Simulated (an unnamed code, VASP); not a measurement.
# BiClO in two plane-wave programs

Aim: how closely do two programs agree when they are given the same cell, functional and k mesh?

Method: plane waves, with VASP 6.6.1 beside it; band structure at r2SCANh, in the unnamed code.

## (1) Starting point

It takes space group P4/nmm (No. 129, tetragonal). Conventional cell: a = 3.886 Å, b = 3.886 Å, c = 7.349 Å, α = 90.00°, β = 90.00°, γ = 90.00°. Bi has 4 O at 2.31 Å and 4 Cl at 3.06 Å nearest. Cl has 4 Bi at 3.06 Å nearest. Nearest to O lie 4 Bi at 2.31 Å. Farther neighbours and most contacts between anions are not listed.

## (2) VASP: band structure, r2SCANh

Levels along a path test the potential and the projectors away from the mesh points.

Lines of VASP's logs that name or quote its potential files are left out.

Contents of INCAR:

```
SYSTEM = BiClO
PREC = Accurate
ENCUT = 520
EDIFF = 1E-06
NELM = 100
ISMEAR = 0
SIGMA = 0.02
LREAL = .FALSE.
ALGO = Normal
LHFCALC = .TRUE.
AEXX = 0.1
METAGGA = R2SCAN
LASPH = .TRUE.
NBANDS = 34
PRECFOCK = Fast
HFRCUT = -1
LORBIT = 11
LWAVE = .FALSE.
LCHARG = .FALSE.
KPAR = 4
```

Contents of POSCAR:

```
BiClO
1.0
    3.8855100000      0.0000000000      0.0000000000
    0.0000000000      3.8855100000      0.0000000000
    0.0000000000      0.0000000000      7.3489000000
Bi Cl O
2 2 2
Direct
    0.5000000000      0.0000000000      0.3290400000
    0.0000000000      0.5000000000      0.6709600000
    0.0000000000      0.5000000000      0.1472000000
    0.5000000000      0.0000000000      0.8528000000
    0.0000000000      0.0000000000      0.5000000000
    0.5000000000      0.5000000000      0.5000000000
```

Contents of KPOINTS:

```
Automatic mesh
0
Gamma
4 4 2
0 0 0
```

Contents of KPOINTS_OPT:

```
Line mode
6
Line-mode
Reciprocal
  0.00000000   0.00000000   0.00000000 GAMMA
  0.00000000   0.50000000   0.00000000 X

  0.00000000   0.50000000   0.00000000 X
  0.50000000   0.50000000   0.00000000 M

  0.50000000   0.50000000   0.00000000 M
  0.00000000   0.00000000   0.00000000 GAMMA

  0.00000000   0.00000000   0.00000000 GAMMA
  0.00000000   0.00000000   0.50000000 Z

  0.00000000   0.00000000   0.50000000 Z
  0.00000000   0.50000000   0.50000000 R

  0.00000000   0.50000000   0.50000000 R
  0.50000000   0.50000000   0.50000000 A

  0.50000000   0.50000000   0.50000000 A
  0.00000000   0.00000000   0.50000000 Z

  0.00000000   0.50000000   0.00000000 X
  0.00000000   0.50000000   0.50000000 R

  0.50000000   0.50000000   0.00000000 M
  0.50000000   0.50000000   0.50000000 A
```

PAW data sets: Bi_d, Cl and O (PBE family, release 64).

The run is started by

```sh
$ mpirun -np 8 vasp_std
```

Numbers of over 12 decimals in the logs are rounded to 6 here.

The program printed:

```text
[banner, memory and clock lines left out]
running    8 mpi-ranks, on    1 nodes
 distrk:  each k-point on    2 cores,    4 groups
 distr:  one band on    1 cores,    2 groups

 POSCAR found type information on POSCAR BiClO
 POSCAR found :  3 types and       6 ions
|                                                                             |
|           W    W    AA    RRRRR   N    N  II  N    N   GGGG   !!!           |
|           W    W   A  A   R    R  NN   N  II  NN   N  G    G  !!!           |
|           W    W  A    A  R    R  N N  N  II  N N  N  G       !!!           |
|           W WW W  AAAAAA  RRRRR   N  N N  II  N  N N  G  GGG   !            |
|           WW  WW  A    A  R   R   N   NN  II  N   NN  G    G                |
|           W    W  A    A  R    R  N    N  II  N    N   GGGG   !!!           |
|                                                                             |
|     For optimal performance we recommend to set                             |
|       NCORE = 2 up to number-of-cores-per-socket                            |
|     NCORE specifies how many cores store one orbital (NPAR=cpu/NCORE).      |
|     This setting can greatly improve the performance of VASP for DFT.       |
|     The default, NCORE=1 might be grossly inefficient on modern             |
|     multi-core architectures or massively parallel machines. Do your        |
|     Unfortunately you need to use the default for GW and RPA                |
|     calculations (for HF NCORE is supported but not extensively tested      |
|     yet).                                                                   |
|                                                                             |

|                                                                             |
|               ----> ADVICE to this user running VASP <----                  |
|                                                                             |
|     You enforced a specific xc type in the INCAR file but a different       |
|     [... a line on the potential file left out ...]
|     I HOPE YOU KNOW WHAT YOU ARE DOING!                                     |
|                                                                             |

 LDA part: xc-table for (None), standard interpolation
 found WAVECAR, reading the header
 POSCAR, INCAR and KPOINTS ok, starting setup
 FFT: planning ... GRIDC
 FFT: planning ... GRID_SOFT
 FFT: planning ... GRID
 HFRCUT set to (new)   9.463677
 reading WAVECAR
 the WAVECAR file was read successfully
 initial charge from wavefunction
 entering main loop
       N       E                     dE             d eps       ncg     rms          rms(c)
DAV:   1    -0.141683805002E+03   -0.14168E+03   -0.16408E+00   834   0.122E+01    0.237E+00
DAV:   2    -0.141628534857E+03    0.55270E-01   -0.18900E-01   962   0.374E+00    0.142E+00
DAV:   3    -0.141626588036E+03    0.19468E-02   -0.70611E-02   934   0.161E+00    0.862E-01
DAV:   4    -0.141624921321E+03    0.16667E-02   -0.81308E-03  1048   0.829E-01    0.505E-01
DAV:   5    -0.141625175326E+03   -0.25400E-03   -0.33336E-03  1024   0.364E-01    0.334E-01
DAV:   6    -0.141625115778E+03    0.59548E-04   -0.25591E-04  1122   0.140E-01    0.202E-01
DAV:   7    -0.141625131602E+03   -0.15825E-04   -0.12456E-04   876   0.757E-02    0.113E-01
DAV:   8    -0.141625137533E+03   -0.59312E-05   -0.17597E-05  1040   0.402E-02    0.645E-02
DAV:   9    -0.141625140717E+03   -0.31840E-05   -0.93208E-06   838   0.241E-02    0.372E-02
DAV:  10    -0.141625142073E+03   -0.13556E-05   -0.22979E-06   642   0.122E-02    0.223E-02
DAV:  11    -0.141625142684E+03   -0.61086E-06   -0.11647E-06   420   0.943E-03
   1 F= -.14162514E+03 E0= -.14162514E+03  d E =-.370070E-19
 Start KPOINTS_OPT (optional k-point list driver)
k-point batch [1-12\54]
       N       E                     dE             ncg
DAV:   1     0.380971079488E+04   -0.11571E+05      816
DAV:   2    -0.406093751099E+04   -0.78706E+04      856
DAV:   3    -0.533590841436E+04   -0.12750E+04     1010
DAV:   4    -0.541453176315E+04   -0.78623E+02      936
DAV:   5    -0.541720934342E+04   -0.26776E+01     1174
DAV:   6    -0.541726792920E+04   -0.58586E-01     1078
DAV:   7    -0.541726904731E+04   -0.11181E-02     1170
DAV:   8    -0.541726908748E+04   -0.40170E-04     1048
DAV:   9    -0.541726908801E+04   -0.52851E-06      672
[...]
k-point batch [49-54\54]
       N       E                     dE             ncg
DAV:   1     0.113951282526E+05   -0.10246E+05      416
DAV:   2     0.743959214828E+04   -0.39555E+04      448
DAV:   3     0.685706559637E+04   -0.58253E+03      476
DAV:   4     0.682525788774E+04   -0.31808E+02      464
DAV:   5     0.682412911335E+04   -0.11288E+01      558
DAV:   6     0.682410107649E+04   -0.28037E-01      558
DAV:   7     0.682410068420E+04   -0.39228E-03      558
DAV:   8     0.682410067690E+04   -0.73022E-05      534
DAV:   9     0.682410067678E+04   -0.11895E-06      326
```

Hardware: 8 MPI ranks of Intel Xeon 6975P-C (Granite Rapids), shared host.

Parts of OUTCAR (step 2):

```text
ion  position               nearest neighbor table
   1  0.500  0.000  0.329-   5 2.31   6 2.31   6 2.31   5 2.31   3 3.06   3 3.06   3 3.06   3 3.06
                             2 3.72   2 3.72   2 3.72   2 3.72
   2  0.000  0.500  0.671-   5 2.31   6 2.31   5 2.31   6 2.31   4 3.06   4 3.06   4 3.06   4 3.06
                             1 3.72   1 3.72   1 3.72   1 3.72
   3  0.000  0.500  0.147-   1 3.06   1 3.06   1 3.06   1 3.06
   4  0.500  0.000  0.853-   2 3.06   2 3.06   2 3.06   2 3.06
   5  0.000  0.000  0.500-   1 2.31   2 2.31   2 2.31   1 2.31
   6  0.500  0.500  0.500-   1 2.31   2 2.31   1 2.31   2 2.31

  LATTYP: Found a simple tetragonal cell.
 ALAT       =     3.8855100000
 C/A-ratio  =     1.8913604649

 Subroutine GETGRP returns: Found 16 space group operations
 (whereof  8 operations were pure point group operations)

The static configuration has the point symmetry D_2d.
 The point group associated with its full space group is D_4h.

 Found     12 irreducible k-points:

   k-points           NKPTS =     12   k-points in BZ     NKDIM =     32   number of bands    NBANDS=     34

   dimension x,y,z NGX =    30 NGY =   30 NGZ =   56
   dimension x,y,z NGXF=    60 NGYF=   60 NGZF=  112

   ENCUT  =  520.0 eV  38.22 Ry    6.18 a.u.   7.22  7.22 13.66*2*pi/ulx,y,z

   NELECT =      56.0000    total number of electrons

 k-points in reciprocal lattice and weights: Automatic mesh
   0.00000000  0.00000000  0.00000000       0.031
   0.25000000  0.00000000  0.00000000       0.125
   0.50000000  0.00000000  0.00000000       0.062
   0.25000000  0.25000000  0.00000000       0.125
   0.50000000  0.25000000  0.00000000       0.125
   0.50000000  0.50000000  0.00000000       0.031
   0.00000000  0.00000000  0.50000000       0.031
   0.25000000  0.00000000  0.50000000       0.125
   0.50000000  0.00000000  0.50000000       0.062
   0.25000000  0.25000000  0.50000000       0.125
   0.50000000  0.25000000  0.50000000       0.125
   0.50000000  0.50000000  0.50000000       0.031

  exchange ACFDT corr.  =         0.00000000  see jH, gK, PRB 81, 115126

 average (electrostatic) potential at core
       1-108.5859       2-108.5859       3 -90.1045       4 -90.1045       5 -69.7830
       6 -69.7830

 E-fermi :   4.1624

 k-point     1 :       0.0000    0.0000    0.0000
  band No.  band energies     occupation
    ...
     24       2.4771      2.00000
     25       2.8889      2.00000
     26       2.8889      2.00000
     27       3.0242      2.00000
     28       3.3308      2.00000
     29       8.3200      0.00000
     30       8.9949      0.00000
     31      10.6625      0.00000
     32      10.6625      0.00000
     33      12.6400      0.00000
    ...

 k-point     2 :       0.2500    0.0000    0.0000
  band No.  band energies     occupation
    ...
     24       2.6362      2.00000
     25       2.9178      2.00000
     26       3.4288      2.00000
     27       3.7363      2.00000
     28       3.7495      2.00000
     29       9.6371      0.00000
     30       9.9678      0.00000
     31      10.1125      0.00000
     32      10.3412      0.00000
     33      11.0428      0.00000
    ...

 k-point     3 :       0.5000    0.0000    0.0000
  band No.  band energies     occupation
    ...
     24       2.9152      2.00000
     25       3.0245      2.00000
     26       3.0245      2.00000
     27       4.0387      2.00000
     28       4.0387      2.00000
     29       9.8922      0.00000
     30       9.8922      0.00000
     31      10.5383      0.00000
     32      10.5383      0.00000
     33      11.2287      0.00000
    ...

  energy-cutoff  :      520.00
  volume of cell :      110.95
      direct lattice vectors                 reciprocal lattice vectors
     3.885510000  0.000000000  0.000000000     0.257366472  0.000000000  0.000000000
     0.000000000  3.885510000  0.000000000     0.000000000  0.257366472  0.000000000
     0.000000000  0.000000000  7.348900000     0.000000000  0.000000000  0.136074787

 POSITION                                       TOTAL-FORCE (eV/Angst)
 -----------------------------------------------------------------------------------
      1.94276      0.00000      2.41808        -0.000000      0.000000      0.101836
      0.00000      1.94276      4.93082        -0.000000     -0.000000     -0.101836
      0.00000      1.94276      1.08176         0.000000      0.000000      0.057056
      1.94276      0.00000      6.26714        -0.000000      0.000000     -0.057056
      0.00000      0.00000      3.67445         0.000000     -0.000000      0.000000
      1.94276      1.94276      3.67445        -0.000000     -0.000000      0.000000
 -----------------------------------------------------------------------------------
    total drift:                                0.000000     -0.000004     -0.000000

  FREE ENERGIE OF THE ION-ELECTRON SYSTEM (eV)
  ---------------------------------------------------
  free  energy   TOTEN  =      -141.6251426839 eV

  energy  without entropy=     -141.6251426839  energy(sigma->0) =     -141.62514268

 total charge
# of ion       s       p       d       tot
------------------------------------------
    1        1.649   0.783  10.011  12.443
    2        1.649   0.783  10.011  12.443
    3        1.606   3.568   0.000   5.174
    4        1.606   3.568   0.000   5.174
    5        1.579   3.463   0.000   5.042
    6        1.579   3.463   0.000   5.042
--------------------------------------------------
tot          9.667  15.629  20.022  45.318

[... 3 further parts left out ...]
```

The k-mesh is coarse for unscreened exact exchange, which converges slowly with it. Spin-orbit coupling is off here; with elements this heavy it splits and shifts levels by tenths of an eV or more.

(Continued in part 2 of 2.)

[Lines on the potential files, build, host, timing and source positions are cut from VASP's logs without a mark.]

[Logs are printed without paths, hosts, clocks, repeated set-up lines and the standing remarks that a program may print on its own settings, such as how far it seeks lower states.]

[Hosts, paths, dates, database ids (printed as entryN), source tags and the programs' standing remarks are cut or masked in the printed files.]
